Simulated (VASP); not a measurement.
# TiOs (Pm-3m) in VASP: a series of runs

The runs below take TiOs through electric field gradients, density of states, with PBEsol.

Everything below comes from runs of VASP 6.6.1. Logs are shortened: lines on timing, memory, paths and dates and some standing lists are left out, and cuts for length are marked.

**1. The cell of the first run**

It takes space group Pm-3m (No. 221, cubic). Conventional cell: a = 3.140 Å, b = 3.140 Å, c = 3.140 Å, α = 90.00°, β = 90.00°, γ = 90.00°. Within 3.6 Å of Ti (site symmetry m-3m) lie 8 Os at 2.72 Å and 6 Ti at 3.14 Å. Within 3.6 Å of Os (site symmetry m-3m) lie 8 Ti at 2.72 Å and 6 Os at 3.14 Å.

**2. Electric field gradients, PBEsol (volume scaled by 1.06)**

File INCAR:

```
PREC = Accurate
ENCUT = 520
EDIFF = 1E-8
ISMEAR = -1
SIGMA = 0.03
LREAL = False
LASPH = True
NELM = 60
ALGO = Normal
ISIF = 2
LWAVE = False
LCHARG = False
GGA = PS
LEFG = True
NBANDS = 17
```

File KPOINTS:

```
Automatic mesh
0
Gamma
  13 13 13
```

File POSCAR:

```
TiOs
1.0
    3.1404074931      0.0000000000      0.0000000000
    0.0000000000      3.1404074931      0.0000000000
    0.0000000000      0.0000000000      3.1404074931
Ti Os
1 1
Direct
    0.5000000000      0.5000000000      0.5000000000
    0.0000000000      0.0000000000      0.0000000000
```

Potentials or basis: VASP PAW PBE potentials, release 64 (Ti_sv, Os).

Launch:

```
$ cat potpaw_PBE.64/Ti_sv/POTCAR potpaw_PBE.64/Os/POTCAR > POTCAR
$ mpirun -np 1 vasp_std > vasp.out
```

OUTCAR:

```text
PREC = Accurate
   ENCUT = 520
   EDIFF = 1E-8
   ISMEAR = -1
   LREAL = False
   LASPH = True
   NELM = 60
   ISIF = 2
   GGA = PS

 ion  position               nearest neighbor table
   1  0.500  0.500  0.500-   2 2.72   2 2.72   2 2.72   2 2.72   2 2.72   2 2.72   2 2.72   2 2.72

   2  0.000  0.000  0.000-   1 2.72   1 2.72   1 2.72   1 2.72   1 2.72   1 2.72   1 2.72   1 2.72

  LATTYP: Found a simple cubic cell.
 ALAT       =     3.1404074931

  Lattice vectors:

 A1 = (   3.1404074931,   0.0000000000,   0.0000000000)
 A2 = (   0.0000000000,   3.1404074931,   0.0000000000)
 A3 = (   0.0000000000,   0.0000000000,   3.1404074931)

Analysis of symmetry for initial positions (statically):
=====================================================================
 Subroutine PRICEL returns:
 Original cell was already a primitive cell.

 Routine SETGRP: Setting up the symmetry group for a
 simple cubic supercell.

 Subroutine GETGRP returns: Found 48 space group operations
 (whereof 48 operations were pure point group operations)
 out of a pool of 48 trial point group operations.

The static configuration has the point symmetry O_h .

Analysis of symmetry for dynamics (positions and initial velocities):
=====================================================================
 Subroutine PRICEL returns:
 Original cell was already a primitive cell.

 Routine SETGRP: Setting up the symmetry group for a
 simple cubic supercell.

 Subroutine GETGRP returns: Found 48 space group operations
 (whereof 48 operations were pure point group operations)
 out of a pool of 48 trial point group operations.

The dynamic configuration has the point symmetry O_h .

 Subroutine INISYM returns: Found 48 space group operations
 (whereof 48 operations are pure point group operations),
 and found     1 'primitive' translations

----------------------------------------------------------------------------------------

                                     Primitive cell

  volume of cell :      30.9712

  direct lattice vectors                    reciprocal lattice vectors
     3.140407493  0.000000000  0.000000000     0.318430013  0.000000000  0.000000000
     0.000000000  3.140407493  0.000000000     0.000000000  0.318430013  0.000000000
     0.000000000  0.000000000  3.140407493     0.000000000  0.000000000  0.318430013

  length of vectors
     3.140407493  3.140407493  3.140407493     0.318430013  0.318430013  0.318430013

  position of ions in fractional coordinates (direct lattice)
     0.500000000  0.500000000  0.500000000
     0.000000000  0.000000000  0.000000000

  ion indices of the primitive-cell ions
   primitive index   ion index
                 1           1
                 2           2

----------------------------------------------------------------------------------------

 KPOINTS: Automatic mesh

Automatic generation of k-mesh.
 Grid dimensions read from file:
 generate k-points for:   13   13   13

 Generating k-lattice:

  Cartesian coordinates                     Fractional coordinates (reciprocal lattice)
     0.024494616  0.000000000  0.000000000     0.076923077  0.000000000  0.000000000
     0.000000000  0.024494616  0.000000000     0.000000000  0.076923077  0.000000000
     0.000000000  0.000000000  0.024494616     0.000000000  0.000000000  0.076923077

  Length of vectors
     0.024494616  0.024494616  0.024494616

  Shift w.r.t. Gamma in fractional coordinates (k-lattice)
     0.000000000  0.000000000  0.000000000

 Subroutine IBZKPT returns following result:
 ===========================================

 Found     84 irreducible k-points:

 Following reciprocal coordinates:
            Coordinates               Weight
  0.000000  0.000000  0.000000      1.000000
  0.076923  0.000000  0.000000      6.000000
  0.153846  0.000000  0.000000      6.000000
  0.230769  0.000000  0.000000      6.000000
  0.307692  0.000000  0.000000      6.000000
  0.384615  0.000000  0.000000      6.000000
[... 16 lines left out ...]
  0.307692  0.307692  0.000000     12.000000
  0.384615  0.307692  0.000000     24.000000
 [... further k-points ...]
   k-points           NKPTS =     84   k-points in BZ     NKDIM =     84   number of bands    NBANDS=     17
   number of dos      NEDOS =    301   number of ions     NIONS =      2
   total plane-waves  NPLWV =  13824
   dimension x,y,z NGX =    24 NGY =   24 NGZ =   24
   dimension x,y,z NGXF=    48 NGYF=   48 NGZF=   48
   ions per type =               1   1
   NGX,Y,Z   is equivalent  to a cutoff of  12.71, 12.71, 12.71 a.u.
   NGXF,Y,Z  is equivalent  to a cutoff of  25.41, 25.41, 25.41 a.u.
 SYSTEM =  unknown system
   PREC   = accura    normal or accurate (medium, high low for compatibility)
   ISTART =      0    job   : 0-new  1-cont  2-samecut
   ICHARG =      2    charge: 1-file 2-atom 10-const
   ISPIN  =      1    spin polarized calculation?
   LNONCOLLINEAR =      F non collinear calculations
   LSORBIT =      F    spin-orbit coupling
   LASPH  =      T    aspherical Exc in radial PAW
   ENCUT  =  520.0 eV  38.22 Ry    6.18 a.u.   5.84  5.84  5.84*2*pi/ulx,y,z
   NELM   =     60;   NELMIN=  2; NELMDL= -5     # of ELM steps
   EDIFF  = 0.1E-07   stopping-criterion for ELM
   LREAL  =      F    real-space projection
   EDIFFG = 0.1E-06   stopping-criterion for IOM
   NSW    =      0    number of steps for IOM
   IBRION =     -1    ionic relax: 0-MD 1-quasi-New 2-CG
   NFREE  =      0    steps in history (QN), initial steepest desc. (CG)
   ISIF   =      2    stress and relaxation
   ISYM   =      2    0-nonsym 1-usesym 2-fastsym
   POTIM  = 0.5000    time-step for ionic-motion
   TEBEG  =    0.0;   TEEND  =   0.0 temperature during run
   PSTRESS=    0.0 pullay stress
   NELECT =      20.0000    total number of electrons
   NUPDOWN=      -1.0000    fix difference up-down
   EMIN   =  10.00;   EMAX   =-10.00  energy-range for DOS
   EFERMI =   0.00;   METHOD = LEGACY
   ISMEAR =    -1;   SIGMA  =   0.03  broadening in eV -4-tet -1-fermi 0-gaus
   EFERMI_NEDOS =   21; number of points for ismear=-14 and -15
   IALGO  =     38    algorithm
   IMIX   =      4    mixing-type and parameters
     AMIX     =   0.40;   BMIX     =  1.00
     AMIX_MAG =   1.60;   BMIX_MAG =  1.00
  volume/ion in A,a.u.               =      15.49       104.50
  Fermi-wavevector in a.u.,A,eV,Ry     =   1.415029  2.674018 27.243061  2.002308
  Thomas-Fermi vector in A             =   2.536510
   LORBIT       =      0    0 simple, 1 ext, 2 COOP (PROOUT), +10 PAW based schemes
   GGA     = PS    functional components
   LHFCALC =     F    Hartree Fock is set to
   AEXX    =    0.0000 exact exchange contribution
   IVDW    =     0    specifies the selected vdW correction
   LEPSILON=     F    determine dielectric tensor
   LRPA    =     F    only Hartree local field effects (RPA)
 non-spin polarized calculation
  energy-cutoff  :      520.00
  volume of cell :       30.97
 maximum number of plane-waves:       851
 NGX is ok and might be reduce to    24
   NGX = 11   NGY = 11   NGZ = 11

 number of electron      19.9999995 magnetization

 Free energy of the ion-electron system (eV)
  ---------------------------------------------------
  ext. energy  EPLUGINS =         0.00000000
  ---------------------------------------------------
  free energy    TOTEN  =       -21.89266669 eV

  energy without entropy =      -21.89172850  energy(sigma->0) =      -21.89219759

 E-fermi :   8.5079     XC(G=0): -12.9095

 val. band max:        8.4916729364   @ k =   0.4615   0.3846   0.0000
 cond. band min:       8.6248067522   @ k =   0.4615   0.4615   0.0769
 fundamental gap:      0.1331338159
 Fermi energy:         8.5079122603

 k-point     1 :       0.0000    0.0000    0.0000
  band No.  band energies     occupation
      1     -48.3763      2.00000
      2     -24.6192      2.00000
      3     -24.6192      2.00000
      4     -24.6192      2.00000
      5       0.2740      2.00000
      6       3.6528      2.00000
[... 9 lines left out ...]
     16      17.0575      0.00000
     17      17.0575      0.00000
[... 441 lines left out ...]
 k-point    24 :       0.3846    0.3077    0.0000
  band No.  band energies     occupation
      1     -48.3492      2.00000
      2     -24.7674      2.00000
      3     -24.7261      2.00000
      4     -24.6015      2.00000
      5       3.2352      2.00000
      6       4.1797      2.00000
[... 9 lines left out ...]
     16      12.8769      0.00000
     17      17.4489      0.00000

 [... further k-points ...]

------------------------ aborting loop because EDIFF is reached ----------------------------------------

  FORCE on cell =-STRESS in cart. coord.  units (eV):
  Direction    XX          YY          ZZ          XY          YZ          ZX
  --------------------------------------------------------------------------------------
  -------------------------------------------------------------------------------------
  Total       -3.3762754     -3.3762754     -3.3762754     -0.0000000      0.0000000     -0.0000000
  in kB     -174.6587858   -174.6587858   -174.6587858     -0.0000000      0.0000000     -0.0000000
  external PRESSURE =    -174.6587858 kB  Pullay stress =       0.0000000 kB

 VOLUME and BASIS-vectors are now :
 -----------------------------------------------------------------------------
  energy-cutoff  :      520.00
  volume of cell :       30.97
      direct lattice vectors                 reciprocal lattice vectors
     3.140407493  0.000000000  0.000000000     0.318430013  0.000000000  0.000000000
     0.000000000  3.140407493  0.000000000     0.000000000  0.318430013  0.000000000
     0.000000000  0.000000000  3.140407493     0.000000000  0.000000000  0.318430013

 POSITION                                       TOTAL-FORCE (eV/Angst)
 -----------------------------------------------------------------------------------
      1.57020      1.57020      1.57020         0.000000      0.000000      0.000000
      0.00000      0.00000      0.00000         0.000000      0.000000      0.000000
 -----------------------------------------------------------------------------------
    total drift:                                0.000000      0.000000     -0.000000

  FREE ENERGIE OF THE ION-ELECTRON SYSTEM (eV)
  ---------------------------------------------------
  free  energy   TOTEN  =       -21.8926666861 eV

  energy  without entropy=      -21.8917285001  energy(sigma->0) =      -21.89219759

 Electric field gradients (V/A^2)
---------------------------------------------------------------------
 ion       V_xx      V_yy      V_zz      V_xy      V_xz      V_yz
---------------------------------------------------------------------
   1      -0.000    -0.000    -0.000     0.000    -0.000     0.000
   2       0.000     0.000    -0.000    -0.000    -0.000    -0.000
---------------------------------------------------------------------

 Electric field gradients after diagonalization (V/A^2)
 (convention: |V_zz| > |V_xx| > |V_yy|)
----------------------------------------------------------------------
 ion       V_xx      V_yy      V_zz     asymmetry (V_yy - V_xx)/ V_zz
----------------------------------------------------------------------
   1      -0.000    -0.000    -0.000      -0.193
   2       0.000     0.000    -0.000       0.172
----------------------------------------------------------------------

           NMR quadrupolar parameters

 Cq : quadrupolar parameter    Cq=e*Q*V_zz/h
 eta: asymmetry parameters     (V_yy - V_xx)/ V_zz
 Q  : nuclear electric quadrupole moment in mb (millibarn)
----------------------------------------------------------------------
 ion       Cq(MHz)       eta       Q (mb)
----------------------------------------------------------------------
   1      -0.000      -0.193       1.000
   2      -0.000       0.172       1.000
----------------------------------------------------------------------
```

Run time: 46 s. Hardware: 1 thread of AMD EPYC 7R43 (Zen 3), shared host; peak memory 0.14 GiB.

Results:

* Free energy: -21.8927 eV
* Pressure: -17.5 GPa
* Band gap on the k mesh: zero (band 10 reaches 8.94 eV, above the bottom of band 11 at 8.17 eV)

Levels at points of the mesh, in eV from the Fermi level:
| k point | band 7 | band 8 | band 9 | band 10 | band 11 | band 12 | band 13 | band 14 |
| --- | --- | --- | --- | --- | --- | --- | --- | --- |
| (0.00, 0.00, 0.00) | -4.86 | -1.23 | -1.23 | -1.23 | 1.73 | 1.73 | 3.40 | 3.40 |

Caveat: the cell differs from its parent crystal (volume scaled by 1.06); without QUAD_EFG the Cq values of the log hold for a quadrupole moment of 1 mb, not for the nuclei; the PAW data sets were made with another functional, which shifts forces and pressure a little; spin-orbit coupling is left out, which moves the levels of the heavy elements.

**3. Density of states, PBEsol**

This run uses another cell than the first one, of 14.61 Å³/atom, 0.943 times its volume.

File POSCAR:

```
TiOs
1.0
    3.0800000000      0.0000000000      0.0000000000
    0.0000000000      3.0800000000      0.0000000000
    0.0000000000      0.0000000000      3.0800000000
Ti Os
1 1
Direct
    0.5000000000      0.5000000000      0.5000000000
    0.0000000000      0.0000000000      0.0000000000
```

File INCAR.step1:

```
SYSTEM = TiOs
PREC     = Accurate       ! precision mode
ENCUT    = 520            ! plane-wave cutoff, eV
EDIFF    = 1E-7           ! SCF threshold, eV
ISMEAR   = -1             ! smearing method
SIGMA    = 0.03           ! smearing width, eV
LREAL    = .False.        ! projectors in reciprocal space
LASPH    = .True.         ! aspherical terms in the spheres
NELM     = 100            ! most SCF steps
ALGO     = Normal         ! electronic algorithm
ISIF     = 2              ! what is computed and relaxed
LWAVE    = .False.        ! write WAVECAR
LCHARG   = .True.         ! write CHGCAR
LMAXMIX  = 4              ! l up to which the mixer works
GGA      = PS             ! functional
NBANDS   = 17             ! bands
```

File KPOINTS.step1:

```
regular mesh
0
Gamma
  13 13 13
  0 0 0
```

File INCAR.step2:

```
SYSTEM = TiOs
PREC     = Accurate       ! precision mode
ENCUT    = 520            ! plane-wave cutoff, eV
EDIFF    = 1E-7           ! SCF threshold, eV
ISMEAR   = -5             ! smearing method
SIGMA    = 0.03           ! smearing width, eV
LREAL    = .False.        ! projectors in reciprocal space
LASPH    = .True.         ! aspherical terms in the spheres
NELM     = 100            ! most SCF steps
ALGO     = Normal         ! electronic algorithm
ISIF     = 2              ! what is computed and relaxed
LWAVE    = .False.        ! write WAVECAR
LCHARG   = .False.        ! write CHGCAR
LMAXMIX  = 4              ! l up to which the mixer works
GGA      = PS             ! functional
LORBIT   = 10             ! projections on sites
NBANDS   = 17             ! bands
NEDOS    = 1001           ! points of the DOS
ICHARG   = 11             ! starting density
```

File KPOINTS.step2:

```
regular mesh
0
Gamma
  20 20 20
  0 0 0
```

Potentials or basis: VASP PAW PBE potentials, release 64 (Ti_sv, Os).

Launch:

```
$ cat potpaw_PBE.64/Ti_sv/POTCAR potpaw_PBE.64/Os/POTCAR > POTCAR
$ cp INCAR.step1 INCAR
$ cp KPOINTS.step1 KPOINTS
$ mpirun -np 1 vasp_std > vasp.out
$ cp INCAR.step2 INCAR
$ cp KPOINTS.step2 KPOINTS
$ mpirun -np 1 vasp_std > vasp.out
```

Run time: 2.7 min. Hardware: 1 thread of AMD EPYC 7R43 (Zen 3), shared host; peak memory 0.23 GiB.

It converged, with:

| Item | Value |
| --- | --- |
| Valence electrons inside the program's atomic spheres | Ti 10.37; Os 7.35 |

Levels at points of the mesh, in eV from the Fermi level:
```
           k point  band 8  band 9  band 10  band 11  band 12  band 13
(0.00, 0.00, 0.00)   -1.33   -1.33    -1.33     1.84     1.84     3.68
(0.50, 0.00, 0.00)   -1.64   -1.64    -0.88    -0.11     0.66     0.66
(0.50, 0.50, 0.00)   -3.17    0.91     0.91     1.11     1.20     2.15
(0.50, 0.50, 0.50)   -1.56   -1.56    -1.56     1.31     1.31     3.00
```

Caveat: the PAW data sets were made with another functional, which shifts forces and pressure a little; spin-orbit coupling is left out, which moves the levels of the heavy elements; tetrahedron occupations give inexact forces and stress in metals.
